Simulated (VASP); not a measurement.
# Cr3GeN (P-42_1m) in VASP: single point with r2SCAN

Aim: the single point of Cr3GeN with r2SCAN.

Everything below comes from runs of VASP 6.6.1. Logs are shortened: lines on timing, memory, paths and dates and some standing lists are left out, and cuts for length are marked.

## Step 1: The cell of the first run

The structure is tetragonal, space group P-42_1m (No. 113). Conventional cell: a = 5.375 Å, b = 5.375 Å, c = 4.012 Å, α = 90.00°, β = 90.00°, γ = 90.00°. Cr (site symmetry m) has 2 N at 1.95 Å and 3 Ge at 2.48 to 2.73 Å and 6 Cr at 2.60 to 2.78 Å within 2.8 Å. Within 2.7 Å of Cr (site symmetry -4) lie 2 N at 2.01 Å and 4 Cr at 2.60 Å and 4 Ge at 2.69 Å. Within 3.5 Å of Ge (site symmetry 2mm) lie 12 Cr at 2.48 to 3.33 Å and 8 N at 3.24 to 3.47 Å. Within 2.6 Å of N (site symmetry -4) lie 6 Cr at 1.95 to 2.01 Å.

## Step 2: Single point, r2SCAN, collinear spin, ferrimagnetic start

Input file POSCAR:

```
Cr3GeN
1.0
    5.3750000000      0.0000000000      0.0000000000
    0.0000000000      5.3750000000      0.0000000000
    0.0000000000      0.0000000000      4.0120000000
Cr Ge N
6 2 2
Direct
    0.2041000000      0.7041000000      0.0655000000
    0.7041000000      0.7959000000      0.9345000000
    0.7959000000      0.2959000000      0.0655000000
    0.2959000000      0.2041000000      0.9345000000
    0.0000000000      0.0000000000      0.5000000000
    0.5000000000      0.5000000000      0.5000000000
    0.0000000000      0.5000000000      0.5480000000
    0.5000000000      0.0000000000      0.4520000000
    0.0000000000      0.0000000000      0.0000000000
    0.5000000000      0.5000000000      0.0000000000
```

Input file INCAR.step1:

```
SYSTEM = Cr3GeN
  PREC = Accurate
  ENCUT = 520
  ISMEAR = -1
  SIGMA = 0.05
  LREAL = .FALSE.
  LASPH = .TRUE.
  NELM = 150
  ISPIN = 2
  MAGMOM = 3 3 3 3 -3 -3 0 0 0 0
  LMAXMIX = 4
  NBANDS = 70
  GGA = PE
  ALGO = Normal
  EDIFF = 1E-4
  LWAVE = .TRUE.
  LCHARG = .FALSE.
  KPAR = 4
```

Input file INCAR.step2:

```
SYSTEM = Cr3GeN
  PREC = Accurate
  ENCUT = 520
  EDIFF = 1E-6
  ISMEAR = -1
  SIGMA = 0.05
  LREAL = .FALSE.
  LASPH = .TRUE.
  NELM = 150
  ALGO = Normal
  ISIF = 2
  LWAVE = .FALSE.
  LCHARG = .FALSE.
  ISPIN = 2
  MAGMOM = 3 3 3 3 -3 -3 0 0 0 0
  LORBIT = 11
  LMAXMIX = 4
  METAGGA = R2SCAN
  LMIXTAU = .TRUE.
  NBANDS = 70
  ISTART = 1
  KPAR = 4
```

Input file KPOINTS:

```
Automatic mesh
0
G
  5 5 7
  0 0 0
```

Potentials or basis: VASP PAW PBE potentials, release 64 (Cr_pv, Ge_d, N).

Launch:

```console
cat potpaw_PBE.64/Cr_pv/POTCAR potpaw_PBE.64/Ge_d/POTCAR potpaw_PBE.64/N/POTCAR > POTCAR
cp INCAR.step1 INCAR
mpirun -np 4 vasp_std > vasp.out
cp INCAR.step2 INCAR
mpirun -np 4 vasp_std > vasp.out
```

OUTCAR:

```text
SYSTEM = Cr3GeN
   PREC = Accurate
   ENCUT = 520
   EDIFF = 1E-6
   ISMEAR = -1
   LREAL = .FALSE.
   LASPH = .TRUE.
   NELM = 150
   ISIF = 2
   ISPIN = 2
   LORBIT = 11
   METAGGA = R2SCAN
   ISTART = 1

 ion  position               nearest neighbor table
   1  0.204  0.704  0.066-   9 1.95  10 1.95   7 2.48   7 2.59   5 2.60   6 2.60   8 2.73   4 2.78
                             2 2.78   4 2.78   2 2.78   6 2.98   5 2.98   3 3.10
   2  0.704  0.796  0.934-   9 1.95  10 1.95   8 2.48   8 2.59   6 2.60   5 2.60   7 2.73   1 2.78
                             3 2.78   3 2.78   1 2.78   6 2.98   5 2.98   4 3.10
   3  0.796  0.296  0.066-   9 1.95  10 1.95   7 2.48   7 2.59   5 2.60   6 2.60   8 2.73   4 2.78
                             2 2.78   2 2.78   4 2.78   6 2.98   5 2.98   1 3.10
   4  0.296  0.204  0.934-   9 1.95  10 1.95   8 2.48   8 2.59   6 2.60   5 2.60   7 2.73   1 2.78
                             3 2.78   1 2.78   3 2.78   6 2.98   5 2.98   2 3.10
   5  0.000  0.000  0.500-   9 2.01   9 2.01   3 2.60   4 2.60   1 2.60   2 2.60   7 2.69   8 2.69
                             7 2.69   8 2.69   4 2.98   3 2.98   1 2.98   2 2.98
   6  0.500  0.500  0.500-  10 2.01  10 2.01   3 2.60   4 2.60   1 2.60   2 2.60   7 2.69   8 2.69
                             8 2.69   7 2.69   4 2.98   3 2.98   1 2.98   2 2.98
   7  0.000  0.500  0.548-   1 2.48   3 2.48   1 2.59   3 2.59   5 2.69   6 2.69   5 2.69   6 2.69
                             2 2.73   4 2.73
   8  0.500  0.000  0.452-   2 2.48   4 2.48   2 2.59   4 2.59   5 2.69   6 2.69   6 2.69   5 2.69
                             3 2.73   1 2.73
   9  0.000  0.000  0.000-   1 1.95   2 1.95   3 1.95   4 1.95   5 2.01   5 2.01
  10  0.500  0.500  0.000-   1 1.95   2 1.95   3 1.95   4 1.95   6 2.01   6 2.01

  LATTYP: Found a simple tetragonal cell.
 ALAT       =     5.3750000000
 C/A-ratio  =     0.7464186047

  Lattice vectors:

 A1 = (   5.3750000000,   0.0000000000,   0.0000000000)
 A2 = (   0.0000000000,   5.3750000000,   0.0000000000)
 A3 = (   0.0000000000,   0.0000000000,   4.0120000000)

Analysis of symmetry for initial positions (statically):
=====================================================================
 Subroutine PRICEL returns:
 Original cell was already a primitive cell.

 Routine SETGRP: Setting up the symmetry group for a
 simple tetragonal supercell.

 Subroutine GETGRP returns: Found  8 space group operations
 (whereof  4 operations were pure point group operations)
 out of a pool of 16 trial point group operations.

The static configuration has the point symmetry S_4 .
 The point group associated with its full space group is D_2d.

Analysis of symmetry for dynamics (positions and initial velocities):
=====================================================================
 Subroutine PRICEL returns:
 Original cell was already a primitive cell.

 Routine SETGRP: Setting up the symmetry group for a
 simple tetragonal supercell.

 Subroutine GETGRP returns: Found  8 space group operations
 (whereof  4 operations were pure point group operations)
 out of a pool of 16 trial point group operations.

The dynamic configuration has the point symmetry S_4 .
 The point group associated with its full space group is D_2d.

Analysis of structural, dynamic, and magnetic symmetry:
=====================================================================
 Subroutine PRICEL returns:
 Original cell was already a primitive cell.

 Routine SETGRP: Setting up the symmetry group for a
 simple tetragonal supercell.

 Subroutine GETGRP returns: Found  8 space group operations
 (whereof  4 operations were pure point group operations)
 out of a pool of 16 trial point group operations.

The overall configuration has the point symmetry S_4 .
 The point group associated with its full space group is D_2d.

 Subroutine INISYM returns: Found  8 space group operations
 (whereof  4 operations are pure point group operations),
 and found     1 'primitive' translations

----------------------------------------------------------------------------------------

                                     Primitive cell

  volume of cell :     115.9092

  direct lattice vectors                    reciprocal lattice vectors
     5.375000000  0.000000000  0.000000000     0.186046512  0.000000000  0.000000000
     0.000000000  5.375000000  0.000000000     0.000000000  0.186046512  0.000000000
     0.000000000  0.000000000  4.012000000     0.000000000  0.000000000  0.249252243

  length of vectors
     5.375000000  5.375000000  4.012000000     0.186046512  0.186046512  0.249252243

  position of ions in fractional coordinates (direct lattice)
     0.204100000  0.704100000  0.065500000
     0.704100000  0.795900000  0.934500000
     0.795900000  0.295900000  0.065500000
     0.295900000  0.204100000  0.934500000
     0.000000000  0.000000000  0.500000000
     0.500000000  0.500000000  0.500000000
     0.000000000  0.500000000  0.548000000
     0.500000000  0.000000000  0.452000000
     0.000000000  0.000000000  0.000000000
     0.500000000  0.500000000  0.000000000
[... 44 lines left out ...]
  0.400000  0.000000  0.000000      4.000000
  0.200000  0.200000  0.000000      4.000000
  0.400000  0.200000  0.000000      8.000000
  0.400000  0.400000  0.000000      4.000000
[... 16 lines left out ...]
  0.400000  0.200000  0.428571     16.000000
  0.400000  0.400000  0.428571      8.000000
   k-points           NKPTS =     24   k-points in BZ     NKDIM =     24   number of bands    NBANDS=     70
   number of dos      NEDOS =    301   number of ions     NIONS =     10
   total plane-waves  NPLWV =  48000
   dimension x,y,z NGX =    40 NGY =   40 NGZ =   30
   dimension x,y,z NGXF=    80 NGYF=   80 NGZF=   60
   ions per type =               6   2   2
   NGX,Y,Z   is equivalent  to a cutoff of  12.37, 12.37, 12.43 a.u.
   NGXF,Y,Z  is equivalent  to a cutoff of  24.74, 24.74, 24.86 a.u.
 SYSTEM =  Cr3GeN
   PREC   = accura    normal or accurate (medium, high low for compatibility)
   ISTART =      1    job   : 0-new  1-cont  2-samecut
   ICHARG =      0    charge: 1-file 2-atom 10-const
   ISPIN  =      2    spin polarized calculation?
   LNONCOLLINEAR =      F non collinear calculations
   LSORBIT =      F    spin-orbit coupling
   LASPH  =      T    aspherical Exc in radial PAW
   ENCUT  =  520.0 eV  38.22 Ry    6.18 a.u.   9.99  9.99  7.46*2*pi/ulx,y,z
   NELM   =    150;   NELMIN=  2; NELMDL=  0     # of ELM steps
   EDIFF  = 0.1E-05   stopping-criterion for ELM
   LREAL  =      F    real-space projection
   EDIFFG = 0.1E-04   stopping-criterion for IOM
   NSW    =      0    number of steps for IOM
   IBRION =     -1    ionic relax: 0-MD 1-quasi-New 2-CG
   NFREE  =      0    steps in history (QN), initial steepest desc. (CG)
   ISIF   =      2    stress and relaxation
   ISYM   =      2    0-nonsym 1-usesym 2-fastsym
   POTIM  = 0.5000    time-step for ionic-motion
   TEBEG  =    0.0;   TEEND  =   0.0 temperature during run
   PSTRESS=    0.0 pullay stress
   NELECT =     110.0000    total number of electrons
   NUPDOWN=      -1.0000    fix difference up-down
   EMIN   =  10.00;   EMAX   =-10.00  energy-range for DOS
   EFERMI =   0.00;   METHOD = LEGACY
   ISMEAR =    -1;   SIGMA  =   0.05  broadening in eV -4-tet -1-fermi 0-gaus
   EFERMI_NEDOS =   21; number of points for ismear=-14 and -15
   IALGO  =     38    algorithm
   IMIX   =      4    mixing-type and parameters
     AMIX     =   0.40;   BMIX     =  1.00
     AMIX_MAG =   1.60;   BMIX_MAG =  1.00
  volume/ion in A,a.u.               =      11.59        78.22
  Fermi-wavevector in a.u.,A,eV,Ry     =   1.608792  3.040175 35.214738  2.588210
  Thomas-Fermi vector in A             =   2.704605
   LORBIT       =     11    0 simple, 1 ext, 2 COOP (PROOUT), +10 PAW based schemes
   METAGGA = R2SCAN    functional components
   LHFCALC =     F    Hartree Fock is set to
   AEXX    =    0.0000 exact exchange contribution
   IVDW    =     0    specifies the selected vdW correction
   LEPSILON=     F    determine dielectric tensor
   LRPA    =     F    only Hartree local field effects (RPA)
 spin polarized calculation
  energy-cutoff  :      520.00
  volume of cell :      115.91
 maximum number of plane-waves:      3142
 NGX is ok and might be reduce to    40
   NGX = 19   NGY = 19   NGZ = 15

 number of electron     109.9999934 magnetization       2.4604745

 Free energy of the ion-electron system (eV)
  ---------------------------------------------------
  ext. energy  EPLUGINS =         0.00000000
  ---------------------------------------------------
  free energy    TOTEN  =      -139.07005626 eV

  energy without entropy =     -139.02516517  energy(sigma->0) =     -139.04761072

 E-fermi :  10.0503     XC(G=0): -14.0810

 val. band max:       10.0214395808   @ k =   0.4000   0.4000   0.1429
 cond. band min:      10.0506292290   @ k =   0.4000   0.0000   0.2857
 fundamental gap:      0.0291896482
 Fermi energy:        10.0503188527

 spin component 1

 k-point     1 :       0.0000    0.0000    0.0000
  band No.  band energies     occupation
      1     -36.0538      1.00000
      2     -36.0047      1.00000
      3     -35.9832      1.00000
      4     -35.9832      1.00000
      5     -35.9700      1.00000
      6     -35.9643      1.00000
[... 1669 lines left out ...]
     66      11.9167      0.00000
     67      12.5443      0.00000
 Fermi energy:        10.0503188527

 spin component 2

 k-point     1 :       0.0000    0.0000    0.0000
  band No.  band energies     occupation
      1     -36.1424      1.00000
      2     -36.1424      1.00000
      3     -36.1387      1.00000
      4     -36.1387      1.00000
      5     -36.0478      1.00000
      6     -36.0455      1.00000
[... 1669 lines left out ...]
     66      12.3463      0.00000
     67      12.5873      0.00000
 [bands above 67 left out]

------------------------ aborting loop because EDIFF is reached ----------------------------------------

  FORCE on cell =-STRESS in cart. coord.  units (eV):
  Direction    XX          YY          ZZ          XY          YZ          ZX
  --------------------------------------------------------------------------------------
  -------------------------------------------------------------------------------------
  Total        3.3080255      3.3080255      4.1435972      0.0000000      0.0000000      0.0000000
  in kB       45.7258275     45.7258275     57.2756800      0.0000000      0.0000000      0.0000000
  external PRESSURE =      49.5757784 kB  Pullay stress =       0.0000000 kB

 VOLUME and BASIS-vectors are now :
 -----------------------------------------------------------------------------
  energy-cutoff  :      520.00
  volume of cell :      115.91
      direct lattice vectors                 reciprocal lattice vectors
     5.375000000  0.000000000  0.000000000     0.186046512  0.000000000  0.000000000
     0.000000000  5.375000000  0.000000000     0.000000000  0.186046512  0.000000000
     0.000000000  0.000000000  4.012000000     0.000000000  0.000000000  0.249252243

 POSITION                                       TOTAL-FORCE (eV/Angst)
 -----------------------------------------------------------------------------------
      1.09704      3.78454      0.26279        -0.099735     -0.099735     -0.334677
      3.78454      4.27796      3.74921        -0.099735      0.099735      0.334677
      4.27796      1.59046      0.26279         0.099735      0.099735     -0.334677
      1.59046      1.09704      3.74921         0.099735     -0.099735      0.334677
      0.00000      0.00000      2.00600        -0.000000     -0.000000      0.000000
      2.68750      2.68750      2.00600         0.000000     -0.000000      0.000000
      0.00000      2.68750      2.19858        -0.000000     -0.000000      0.275793
      2.68750      0.00000      1.81342        -0.000000     -0.000000     -0.275793
      0.00000      0.00000      0.00000         0.000000     -0.000000      0.000000
      2.68750      2.68750      0.00000        -0.000000     -0.000000      0.000000
 -----------------------------------------------------------------------------------
    total drift:                               -0.000001     -0.000001      0.000000

  FREE ENERGIE OF THE ION-ELECTRON SYSTEM (eV)
  ---------------------------------------------------
  free  energy   TOTEN  =      -139.0700562645 eV

  energy  without entropy=     -139.0251651747  energy(sigma->0) =     -139.04761072

 total charge

# of ion       s       p       d       tot
------------------------------------------
    1        0.437   6.350   4.294  11.082
    2        0.437   6.350   4.294  11.082
    3        0.437   6.350   4.294  11.082
    4        0.437   6.350   4.294  11.082
    5        0.424   6.311   4.261  10.996
    6        0.424   6.311   4.261  10.996
    7        1.092   1.373  10.074  12.538
    8        1.092   1.373  10.074  12.538
    9        1.260   2.579   0.000   3.839
   10        1.260   2.579   0.000   3.839
--------------------------------------------------
tot          7.298  45.927  45.847  99.072

 magnetization (x)

# of ion       s       p       d       tot
------------------------------------------
    1        0.035   0.020   2.010   2.065
    2        0.035   0.020   2.010   2.065
    3        0.035   0.020   2.010   2.065
    4        0.035   0.020   2.010   2.065
    5       -0.059  -0.026  -2.663  -2.748
    6       -0.059  -0.026  -2.663  -2.748
    7       -0.010  -0.063   0.005  -0.068
    8       -0.010  -0.063   0.005  -0.068
    9       -0.005  -0.054   0.000  -0.058
   10       -0.005  -0.054   0.000  -0.058
--------------------------------------------------
tot         -0.007  -0.205   2.722   2.510
```

It took 15 min on 4 MPI ranks of Oxide Virtual Turin-like, shared host; peak memory 0.43 GiB.

Results:

- Free energy: -139.0701 eV
- Pressure: 5.0 GPa
- Largest force: 0.363 eV/Å
- Net moment: 2.46 μB per cell
- Site moments: Cr +2.06, -2.75 (each value once); Ge -0.07; N -0.06 μB
- Valence electrons inside the program's atomic spheres: Cr 11.08, 11.00 (each value once); Ge 12.54; N 3.84

Forces in eV/Å, atoms in the order of the input:
```
Cr  -0.100 -0.100 -0.335
Cr  -0.100  0.100  0.335
Cr   0.100  0.100 -0.335
Cr   0.100 -0.100  0.335
Cr   0.000  0.000  0.000
Cr   0.000  0.000  0.000
Ge   0.000  0.000  0.276
Ge   0.000  0.000 -0.276
N    0.000  0.000  0.000
N    0.000  0.000  0.000
```

Stress tensor (GPa, compression positive):
```
4.57 0.00 0.00
0.00 4.57 0.00
0.00 0.00 5.73
```

Levels at points of the mesh, in eV from the Fermi level:
Spin up:
```
           k point  band 53  band 54  band 55  band 56  band 57  band 58  band 59  band 60
(0.00, 0.00, 0.00)    -1.00     0.28     0.28     0.31     0.57     0.71     1.10     1.10
```
Spin down:
| k point | band 50 | band 51 | band 52 | band 53 | band 54 | band 55 | band 56 | band 57 | band 58 | band 59 |
| --- | --- | --- | --- | --- | --- | --- | --- | --- | --- | --- |
| (0.00, 0.00, 0.00) | -1.43 | -0.95 | -0.95 | -0.86 | -0.63 | -0.14 | 0.30 | 0.89 | 0.89 | 1.08 |

Caveat: the cell stands under pressure; the PAW data sets were made with another functional, which shifts forces and pressure a little.
